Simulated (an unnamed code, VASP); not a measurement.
Be12BrF23 (a cell with a defect): VASP beside the unnamed code

```
Be Br F
1.0
     8.52975    0.00000    0.00000
     0.00000    8.52975    0.00000
     0.00000    0.00000    8.52975
Be Br F
12 1 23
Direct
  0.24401 0.49840 0.97372
  0.75866 0.00996 0.47869
  0.96715 0.27774 0.51882
  0.49776 0.74267 0.02060
  0.27774 0.96715 0.51882
  0.74267 0.49776 0.02060
  0.49840 0.24401 0.97372
  0.00996 0.75866 0.47869
  0.48102 0.01249 0.24894
  0.96602 0.54293 0.75052
  0.01249 0.48102 0.24894
  0.54293 0.96602 0.75052
  0.13338 0.13338 0.65964
  0.62723 0.62723 0.08143
  0.18190 0.82119 0.47062
  0.64773 0.35047 0.96707
  0.34754 0.34754 0.96092
  0.89287 0.89287 0.44229
  0.82119 0.18190 0.47062
  0.35047 0.64773 0.96707
  0.49671 0.15361 0.13396
  0.98036 0.69330 0.64746
  0.50510 0.12528 0.83355
  0.98979 0.63308 0.34761
  0.04494 0.34427 0.36820
  0.56502 0.83641 0.87767
  0.44870 0.85848 0.15424
  0.91646 0.40735 0.63621
  0.12528 0.50510 0.83355
  0.63308 0.98979 0.34761
  0.15361 0.49671 0.13396
  0.69330 0.98036 0.64746
  0.85848 0.44870 0.15424
  0.40735 0.91646 0.63621
  0.34427 0.04494 0.36820
  0.83641 0.56502 0.87767
```

Alike in both runs: functional PBE; k mesh 2 × 2 × 2; occupations fermi-dirac, width 0.01 eV; no spin polarisation.

The unnamed code relaxed the structure, and its values are those at the end. VASP's run is a single point on that final structure, the one shown.

|  | VASP | unnamed code |
| --- | --- | --- |
| version | VASP 6.6.1 | unnamed code |
| potentials or method | VASP PAW PBE potentials, release 64 (Be, Br, F) | plane-wave PAW, scalar-relativistic |
| plane-wave cutoff (eV) | 520 | 420 |
| valence electrons in the cell | 192 | 192 |

```tsv
	VASP	unnamed code	unnamed code less VASP
gap on the k mesh at the Fermi level (eV)	5.63	5.63	+0.001
pressure (GPa)	0.0	0.1	+0.05
rms of the force components (eV/Å)	0.007	0.002	-0.0049
```

The unnamed code warned: «stress_scf_threshold_loose».

A hybrid or GW would open this gap; PBE tends to underestimate it.

Time and hardware:

- unnamed code: 5.5 min of wall time on 1 thread of an Arm Neoverse V1, started by `dft run input.yaml --threads 1 --pin off --max-ram 3072MiB --backend cpu --events-out ev --progress --plain --runs-dir out`.

Each time is that of a single run on a host shared with other jobs, which can slow it. The unnamed code's time covers its whole relaxation, of 13 steps. The unnamed code was a development build.
